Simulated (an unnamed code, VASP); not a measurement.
## TaC (Tantalcarbide): VASP beside the unnamed code

Aim: how closely do two programs agree when they are given the same cell, functional and k mesh? The cell is taken from a series of VASP runs on this material, whose earlier steps may have relaxed, scaled or displaced it; both programs get it as it stands.

Program: the unnamed code. Level of theory: plane waves, with VASP 6.6.1 beside it; relaxation of cell and atoms at PBEsol. Results are calculated unless marked as measured.

## 1. The starting structure

The structure is cubic, space group Fm-3m (No. 225). The conventional cell has a = 4.444 Å, b = 4.444 Å, c = 4.444 Å, α = 90.00°, β = 90.00°, γ = 90.00°. Nearest to Ta lie 6 C at 2.22 Å. C has 6 Ta at 2.22 Å nearest. Farther neighbours are not listed.

## 2. The unnamed code: relaxation of cell and atoms, PBEsol

The unnamed code runs on its default PAW (the set named soft_2) files.

The relaxed volume is the usual yardstick between codes: its relative difference is about their pressure difference at one cell divided by the bulk modulus.

The input, input.yaml:

```yaml
crystal:
  lattice:
    - [0.0, 2.2218427418, 2.2218427418]
    - [2.2218427418, 0.0, 2.2218427418]
    - [2.2218427418, 2.2218427418, 0.0]
  atoms:
    - { symbol: Ta, position: [0.0, 0.0, 0.0] }
    - { symbol: C, position: [0.5, 0.5, 0.5] }
hamiltonian:
  xc: pbesol
  pseudopotentials: { kind: paw }
kpoints:
  mp_grid: { grid: [18, 18, 18] }
scf:
  occupations: { method: methfessel_paxton, width: 0.15 }
relax:
  f_tol: 0.01
  max_steps: 60
  cell: { stress_tol: 0.05 }
output:
  forces: true
  stress: true
```

Run with:

```bash
dft run input.yaml --threads 4 --pin off --max-ram 9216MiB --backend cpu --events-out ev --progress --plain --runs-dir out
```

Numbers of over 12 decimals in the logs are rounded to 6 here.

The program printed:

```text
Engine: dft, aarch64-unknown-linux-gnu
Pseudopotentials: kind: paw
Pseudopotential: Ta, paw, valence charge 13, recommended cutoff 420 eV (normal), Ta.paw
Pseudopotential: C, paw, valence charge 4, recommended cutoff 420 eV (normal), C.paw
Functional definition: PBEsol
  exchange = pbesol_x
  correlation = pbesol_c
Crystal: 2 atoms, lattice volume = 21.937 Å³
Basis set: ecut = 420 eV, 411 PW (Γ), exchange–correlation on 48×48×48 points (8 copies of the dense FFT grid, shifted against one another)
Bands: 13, of which v1, the nominal top of the filled ones, is band 9 counted from 1 (8 counted from 0)
Symmetry: 48 space group operations
Space group: Fm-3m (ITA 225), of the structure as read, at distance tolerance 2.8e-5 Å
k-points: 195 of 5832
Non-local potential: Ta, projectors of the file, l = 0: 3, l = 1: 2, l = 2: 2, l = 3: 1
Non-local potential: C, projectors of the file, l = 0: 2, l = 1: 2, l = 2: 1
PAW form: soft (Blöchl's): semilocal exchange-correlation on the pseudo side does not see the compensation charge
PAW frozen core: Ta, regenerated for the run's functional, and the local potential with it (the file was generated under x = pbe(κ = 0.804, μ = 0.219515), c = pbe(β = 0.066725))
PAW frozen core: C, regenerated for the run's functional, and the local potential with it (the file was generated under x = pbe(κ = 0.804, μ = 0.219515), c = pbe(β = 0.066725))
PAW one-centre angular grid: Ta, 590 points (default); XC on 64 Gauss nodes
PAW one-centre angular grid: C, 110 points (default); XC on 64 Gauss nodes
Initial density: superposition of atomic densities (neutral atoms: chi_scale 0, normalization atom), corrected by the library's trained network
Initial wavefunctions: pseudopotential atomic-orbital guess
Functional: x = pbesol(κ = 0.804, μ = 0.123457), c = pbesol(β = 0.046)
SCF iter   1: F=—  HF=-10054.544401 eV  |F-HF|=—  |Δ(HF+E_count)|=         —  Δρ=8.81e-3  dr2=2.03e-2  ethr=1.77e-3  ⟨swp⟩=5.3  Hψ=12913  notcnv=0
preconditioner: auto → none  [metal: Δε(μ)=0.007 eV  Ē_g=10.342 eV  σ=0.150 eV  W_gap=0.04  n_scr=8 (ndim 8)  ℏωp=23.8 eV  f_vac=0.000  D(μ)=1.12/eV (n_scr^D=14)  sad-step TF]
SCF iter   2: F=—  HF=-10054.541760 eV  |F-HF|=—  |Δ(HF+E_count)|=   2.64e-3  S|Δr|=    0.00e0  Δρ=5.76e-3  dr2=9.19e-3  ethr=1.20e-4  ⟨swp⟩=1.0  Hψ=4095  notcnv=0
SCF iter   3: F=—  HF=-10054.539657 eV  |F-HF|=—  |Δ(HF+E_count)|=   2.10e-3  S|Δr|=    0.00e0  Δρ=6.15e-4  dr2=4.35e-5  ethr=5.41e-5  ⟨swp⟩=2.1  Hψ=3118  notcnv=0
SCF iter   4: F=—  HF=-10054.539632 eV  |F-HF|=—  |Δ(HF+E_count)|=   2.46e-5  S|Δr|=    0.00e0  Δρ=1.36e-4  dr2=2.17e-6  ethr=2.56e-7  ⟨swp⟩=2.5  Hψ=4256  notcnv=0
SCF iter   5: F=-10054.539632 eV  HF=-10054.539632 eV  |F-HF|=3.76e-8  |Δ(HF+E_count)|=   5.89e-7  S|Δr|=    0.00e0  Δρ=1.73e-5  dr2=5.12e-8  ethr=5.88e-10  ⟨swp⟩=3.5  Hψ=9837  notcnv=0
SCF 1 converged in 5 iterations: F = -10054.539632 eV  dr2 = 5.12e-8
  greatest PAW one-centre occupation: 1.000 electrons in one spin orbital (limit 2), on the Ta atom at site 0 (counted from 0), in its partial waves of l = 0
relax step   1: F+E_penalty+E_count = -10054.53963156 eV  Δ(F+E_penalty+E_count) = +0.000e0 eV  max|allowed force component| = 3.155e-30 eV/Å  Δτ_max = 0.0000 Å  P = -0.855 GPa  Ω = 21.937 Å³  (5 SCF iters, dr2 threshold 1.00e-7 eV, accepted)
[...]
relax step   2: F+E_penalty+E_count = -10054.53989026 eV  Δ(F+E_penalty+E_count) = -2.587e-4 eV  max|allowed force component| = 1.676e-30 eV/Å  Δτ_max = 0.0000 Å  P = +0.500 GPa  Ω = 21.851 Å³  energy of the carried Pulay correction = +1.627e-4 eV  (4 SCF iters, dr2 threshold 2.00e-7 eV, accepted)
[...]
relax step   3: F+E_penalty+E_count = -10054.53987915 eV  Δ(F+E_penalty+E_count) = +1.110e-5 eV  max|allowed force component| = 1.413e-30 eV/Å  Δτ_max = 0.0000 Å  P = -0.001 GPa  Ω = 21.883 Å³  energy of the carried Pulay correction = +1.028e-4 eV  (3 SCF iters, dr2 threshold 2.00e-7 eV, accepted)
[...]
relax step   4: F+E_penalty+E_count = -10054.53979721 eV  Δ(F+E_penalty+E_count) = +8.195e-5 eV  max|allowed force component| = 3.287e-31 eV/Å  Δτ_max = 0.0000 Å  P = -0.007 GPa  Ω = 21.883 Å³  stress off target by 7.35e-3 GPa  SCF on the basis re-selected at this cell (its energy is not comparable with the rows above)  (4 SCF iters)
basis re-selected at this cell: Δ(F+E_penalty+E_count) = +8.195e-5 eV, ΔP = -0.006 GPa vs the last step (what re-selecting the basis moved, of the pressure what is left beyond the Pulay correction that the steps carried, after the strain that the cell walked since its last selection, with what the two solves' SCF thresholds leave and, on support functions, any second-order correction that the steps lacked; it is no m [...]
SCF converged after 4 iterations
Stability not checked: this state was not tested for a lower state beside it, because cold or Methfessel-Paxton smearing, or corrected tetrahedra, fill the levels in a way that the test cannot read (fill_not_monotonic; see scf.lower_state_search)
Free energy (F): -10054.539797 eV
Harris-Foulkes:  -10054.539797 eV  (|F-HF|=9.09e-12)
Internal energy: -10054.537470 eV  (E = F + TS)
E sigma→0 (E₀):  -10054.539215 eV
Entropy (-TS):   -0.002328 eV (-1.164 meV/atom)
Fermi energy:    20.061911 eV
--- Per-component energies (eV) ---
  E_band       = -62.691398
  E_kinetic    = 457.414074
  E_local      = -548.561344  (includes V_loc(G=0)·N_el)
  E_nonlocal   = 43.857242
  E_hartree    = 186.253767
  E_xc         = -266.506793
  E_vxc        = -265.514316  (∫ρ·V_xc dr)
  E_paw        = -8368.036676  (= ΣΔE_a)
  E_vpaw       = -122.394707  (= ΣTr[D̂ρ^β])
  E_aug_tail   = 0.000131  (compensation charges beyond the density's cutoff)
  E_ewald      = -1559.192617
  E_core_change = 0.234747  (= ΣΔE_core)
  E_smearing   = -0.002328  (= −TS)
  E_closure    = -0.000000  (closes the sum)
  Σ components = -10054.539797   (vs F -10054.539797, Δ=0.00e0)
--- Forces (eV/Å), atoms counted from 1 ---
  atom   1  Ta    -0.00000000     0.00000000    -0.00000000
  atom   2  C      0.00000000     0.00000000    -0.00000000
  max |Σ_I F_I| component: 9.37e-31 eV/Å
--- Stress (GPa, compression-positive) ---
       -0.007347      -0.000000      -0.000000
       -0.000000      -0.007347      -0.000000
        0.000000       0.000000      -0.007347
  P = ⅓ Tr σ = -0.0073 GPa (-0.073 kbar)
--- Relaxed structure (3 steps of the walk, 3 accepted, 1 SCFs on fresh bases) ---
  F+E_penalty+E_count = -10054.53979721 eV   max|allowed force component| = 3.287e-31 eV/Å   (the final SCF, on the basis selected at the relaxed cell)
  cell:  # Å, volume = 21.8825 Å³
    - [0, 2.220014, 2.220014]
    - [2.220014, 0, 2.220014]
    - [2.220014, 2.220014, 0]
  atoms:
    - { symbol: Ta, position: [0, 0, 0] }
    - { symbol: C, position: [0.5, 0.5, 0.5] }
```

Wall time 2.5 s (4 threads of Arm Neoverse V2, shared host); peak memory 0.36 GiB; 8.4 s of CPU time.

## 3. VASP: relaxation of cell and atoms, PBEsol

The same cell, functional, mesh and smearing now go to VASP, with its own data sets and cutoff.

Lines of VASP's logs that name or quote its potential files are left out.

The input, INCAR:

```
SYSTEM = TaC
PREC = Accurate
ENCUT = 520
EDIFF = 1E-07
NELM = 100
ISMEAR = 1
SIGMA = 0.15
LREAL = .FALSE.
ALGO = Normal
GGA = PS
NBANDS = 13
LASPH = .TRUE.
LORBIT = 11
LWAVE = .FALSE.
LCHARG = .FALSE.
KPAR = 4
IBRION = 2
NSW = 50
ISIF = 3
EDIFFG = -0.005
```

The input, POSCAR:

```
TaC
1.0
    0.0000000000      2.2218427418      2.2218427418
    2.2218427418      0.0000000000      2.2218427418
    2.2218427418      2.2218427418      0.0000000000
Ta C
1 1
Direct
    0.0000000000      0.0000000000      0.0000000000
    0.5000000000      0.5000000000      0.5000000000
```

The input, KPOINTS:

```
Automatic mesh
0
Gamma
18 18 18
0 0 0
```

Potentials, in the order of the species: Ta_pv and C (PBE family, release 64).

Run with:

```bash
mpirun -np 4 vasp_std
```

The program printed:

```text
[banner, memory and clock lines left out]
running    4 mpi-ranks, on    1 nodes
 distrk:  each k-point on    1 cores,    4 groups
 distr:  one band on    1 cores,    1 groups

 POSCAR found type information on POSCAR TaC
 POSCAR found :  2 types and       2 ions
|                                                                             |
|               ----> ADVICE to this user running VASP <----                  |
|                                                                             |
|     You enforced a specific xc type in the INCAR file but a different       |
|     [... a line on the potential file left out ...]
|     I HOPE YOU KNOW WHAT YOU ARE DOING!                                     |
|                                                                             |

 LDA part: xc-table for (Slater+PW92), standard interpolation
 POSCAR, INCAR and KPOINTS ok, starting setup
 FFT: planning ... GRIDC
 FFT: planning ... GRID_SOFT
 FFT: planning ... GRID
 WAVECAR not read
 entering main loop
       N       E                     dE             d eps       ncg     rms          rms(c)
DAV:   2    -0.239440814043E+02   -0.10384E+03   -0.99024E+02  6188   0.298E+02
DAV:   3    -0.267533409927E+02   -0.28093E+01   -0.27849E+01  6111   0.446E+01
DAV:   4    -0.267732786636E+02   -0.19938E-01   -0.19929E-01  5696   0.400E+00
DAV:   5    -0.267734040959E+02   -0.12543E-03   -0.12543E-03  6093   0.293E-01    0.252E+01
DAV:   6    -0.235910907452E+02    0.31823E+01   -0.83565E+00  5882   0.260E+01    0.952E+00
DAV:   7    -0.235521109644E+02    0.38980E-01   -0.41258E-01  5930   0.493E+00    0.607E+00
DAV:   8    -0.235229791610E+02    0.29132E-01   -0.10294E-01  5985   0.243E+00    0.108E+00
DAV:   9    -0.235183837714E+02    0.45954E-02   -0.13047E-02  5915   0.724E-01    0.123E-01
DAV:  10    -0.235183539662E+02    0.29805E-04   -0.83751E-04  6364   0.348E-01    0.498E-02
DAV:  11    -0.235182886338E+02    0.65332E-04   -0.10484E-04  5955   0.977E-02    0.115E-02
DAV:  12    -0.235182882927E+02    0.34108E-06   -0.16038E-05  6185   0.337E-02    0.462E-03
DAV:  13    -0.235182877503E+02    0.54245E-06   -0.45734E-07  6040   0.648E-03    0.410E-03
DAV:  14    -0.235182877211E+02    0.29168E-07   -0.12355E-07  3186   0.265E-03
   1 F= -.23518288E+02 E0= -.23517505E+02  d E =-.235183E+02
 curvature:   0.00 expect dE= 0.000E+00 dE for cont linesearch  0.000E+00
 trial: gam= 0.00000 g(F)=  0.136E-60 g(S)=  0.356E-07 ort = 0.000E+00 (trialstep = 0.100E+01)
 search vector abs. value=  0.357E-07
 reached required accuracy - stopping structural energy minimisation
```

From OUTCAR (step 3):

```text
ion  position               nearest neighbor table
   1  0.000  0.000  0.000-   2 2.22   2 2.22   2 2.22   2 2.22   2 2.22   2 2.22
   2  0.500  0.500  0.500-   1 2.22   1 2.22   1 2.22   1 2.22   1 2.22   1 2.22

  LATTYP: Found a face centered cubic cell.
 ALAT       =     4.4436854836

 Subroutine GETGRP returns: Found 48 space group operations
 (whereof 48 operations were pure point group operations)

The static configuration has the point symmetry O_h .

 Found    195 irreducible k-points:

   k-points           NKPTS =    195   k-points in BZ     NKDIM =    195   number of bands    NBANDS=     13

   dimension x,y,z NGX =    24 NGY =   24 NGZ =   24
   dimension x,y,z NGXF=    48 NGYF=   48 NGZF=   48

   ENCUT  =  520.0 eV  38.22 Ry    6.18 a.u.   5.84  5.84  5.84*2*pi/ulx,y,z

   NELECT =      15.0000    total number of electrons

 k-points in reciprocal lattice and weights: Automatic mesh
   0.00000000  0.00000000  0.00000000       0.000
   0.05555556  0.00000000  0.00000000       0.001
   0.11111111  0.00000000  0.00000000       0.001
   0.16666667  0.00000000  0.00000000       0.001
   0.22222222  0.00000000  0.00000000       0.001
   0.27777778  0.00000000  0.00000000       0.001
   0.33333333  0.00000000  0.00000000       0.001
   0.38888889  0.00000000  0.00000000       0.001
   0.44444444  0.00000000  0.00000000       0.001
[...]
-0.27777778  0.44444444  0.22222222       0.004
  -0.27777778  0.50000000  0.22222222       0.002

 average (electrostatic) potential at core
       1 -34.9108       2 -46.8374

 E-fermi :   8.2986

 k-point     1 :       0.0000    0.0000    0.0000
  band No.  band energies     occupation
    ...
      6       6.9454      2.00000
      7       6.9454      2.00000
      8       7.8786      2.00055
      9       7.8786      2.00055
     10       7.8786      2.00055
     11       8.9658     -0.00000
     12       8.9658     -0.00000
     13      15.0199      0.00000

 k-point     2 :       0.0556    0.0000    0.0000
  band No.  band energies     occupation
    ...
      6       6.7754      2.00000
      7       6.7754      2.00000
      8       7.4972      2.00000
      9       7.4972      2.00000
     10       8.1768      1.98632
     11       9.6935     -0.00000
     12       9.6935     -0.00000
     13      15.1920      0.00000

 k-point     3 :       0.1111    0.0000    0.0000
  band No.  band energies     occupation
    ...
      5       5.5719      2.00000
      6       6.0514      2.00000
      7       6.0514      2.00000
      8       7.5538      2.00000
      9       7.5538      2.00000
     10       8.5589     -0.03411
     11      10.8824     -0.00000
     12      10.8824     -0.00000
     13      15.6539      0.00000

  Total       -0.0007016     -0.0007016     -0.0007016      0.0000000     -0.0000000      0.0000000
  in kB       -0.0512435     -0.0512435     -0.0512435      0.0000000     -0.0000000      0.0000000
  external PRESSURE =      -0.0512435 kB  Pullay stress =       0.0000000 kB

  energy-cutoff  :      520.00
  volume of cell :       21.94
      direct lattice vectors                 reciprocal lattice vectors
     0.000000000  2.221842742  2.221842742    -0.225038429  0.225038429  0.225038429
     2.221842742  0.000000000  2.221842742     0.225038429 -0.225038429  0.225038429
     2.221842742  2.221842742  0.000000000     0.225038429  0.225038429 -0.225038429

 POSITION                                       TOTAL-FORCE (eV/Angst)
 -----------------------------------------------------------------------------------
      0.00000      0.00000      0.00000         0.000000     -0.000000     -0.000000
      2.22184      2.22184      2.22184        -0.000000      0.000000      0.000000
 -----------------------------------------------------------------------------------
    total drift:                                0.000000     -0.000000     -0.000000

  FREE ENERGIE OF THE ION-ELECTRON SYSTEM (eV)
  ---------------------------------------------------
  free  energy   TOTEN  =       -23.5182877211 eV

  energy  without entropy=      -23.5159409526  energy(sigma->0) =      -23.51750546

 reached required accuracy - stopping structural energy minimisation

 total charge
# of ion       s       p       d       tot
------------------------------------------
    1        0.304   6.280   2.411   8.995
    2        0.860   1.578   0.000   2.438
--------------------------------------------------
tot          1.164   7.858   2.411  11.433

[... 3 further parts left out ...]
```

CONTCAR:

```
TaC
   1.00000000000000
     0.0000000000000000    2.2218427418000002    2.2218427418000002
     2.2218427418000002    0.0000000000000000    2.2218427418000002
     2.2218427418000002    2.2218427418000002    0.0000000000000000
  Ta              C
     1     1
Direct
     0.0000000000000000    0.0000000000000000    0.0000000000000000
     0.5000000000000000    0.5000000000000000    0.5000000000000000
```

This run has no spin polarisation. Its electron count is odd, so without a moment it is a metal by construction. The run keeps the 48 symmetry operations of its start, so it cannot find a distortion of lower symmetry.

## 4. Comparison

Known differences besides the potentials themselves: both relaxations stop at a tolerance, which leaves soft axes loose, and VASP keeps its plane-wave basis; the data sets hold 17 valence electrons in the unnamed code (default PAW (the set named soft_2) files) and 15 in VASP; the cutoff is 420 eV in the unnamed code and 520 eV in VASP; the unnamed code makes its cores anew for this functional, VASP keeps those of its PBE data sets; the unnamed code adds a Pulay correction to the stress that steers its cell, VASP none. Total energies have different zeros and are not compared.

The two programs side by side:

```csv
quantity,unnamed code,VASP,difference
volume (Å³),21.88,21.94,-0.25 %
"edge a after relaxation, in the typed setting (Å)",3.140,3.142,-0.08 %
```

The walks stopped with -0.01 GPa left in the unnamed code and -0.01 GPa in VASP; each walk ends within a tolerance, so the volume difference is uncertain by about these residues over the bulk modulus, most in soft cells.

## 5. Outcome

| Quantity | Value |
| --- | --- |
| difference in volume (relaxation of cell and atoms, PBEsol) | -0.25 % |

What this shows: The difference in volume is -0.25 % (relaxation of cell and atoms, PBEsol), within the 1.2 % picked in this series as the mark of a large difference, as far as the stopping tolerances let one tell. Such differences can come from data sets, numerical settings and the points named under the comparisons, not from the functional's error against experiment.

[Lines on the potential files, build, host, timing and source positions are cut from VASP's logs without a mark.]

[Logs are printed without paths, hosts, clocks, repeated set-up lines and the standing remarks that a program may print on its own settings, such as how far it seeks lower states.]

[Hosts, paths, dates, database ids (printed as entryN), source tags and the programs' standing remarks are cut or masked in the printed files.]
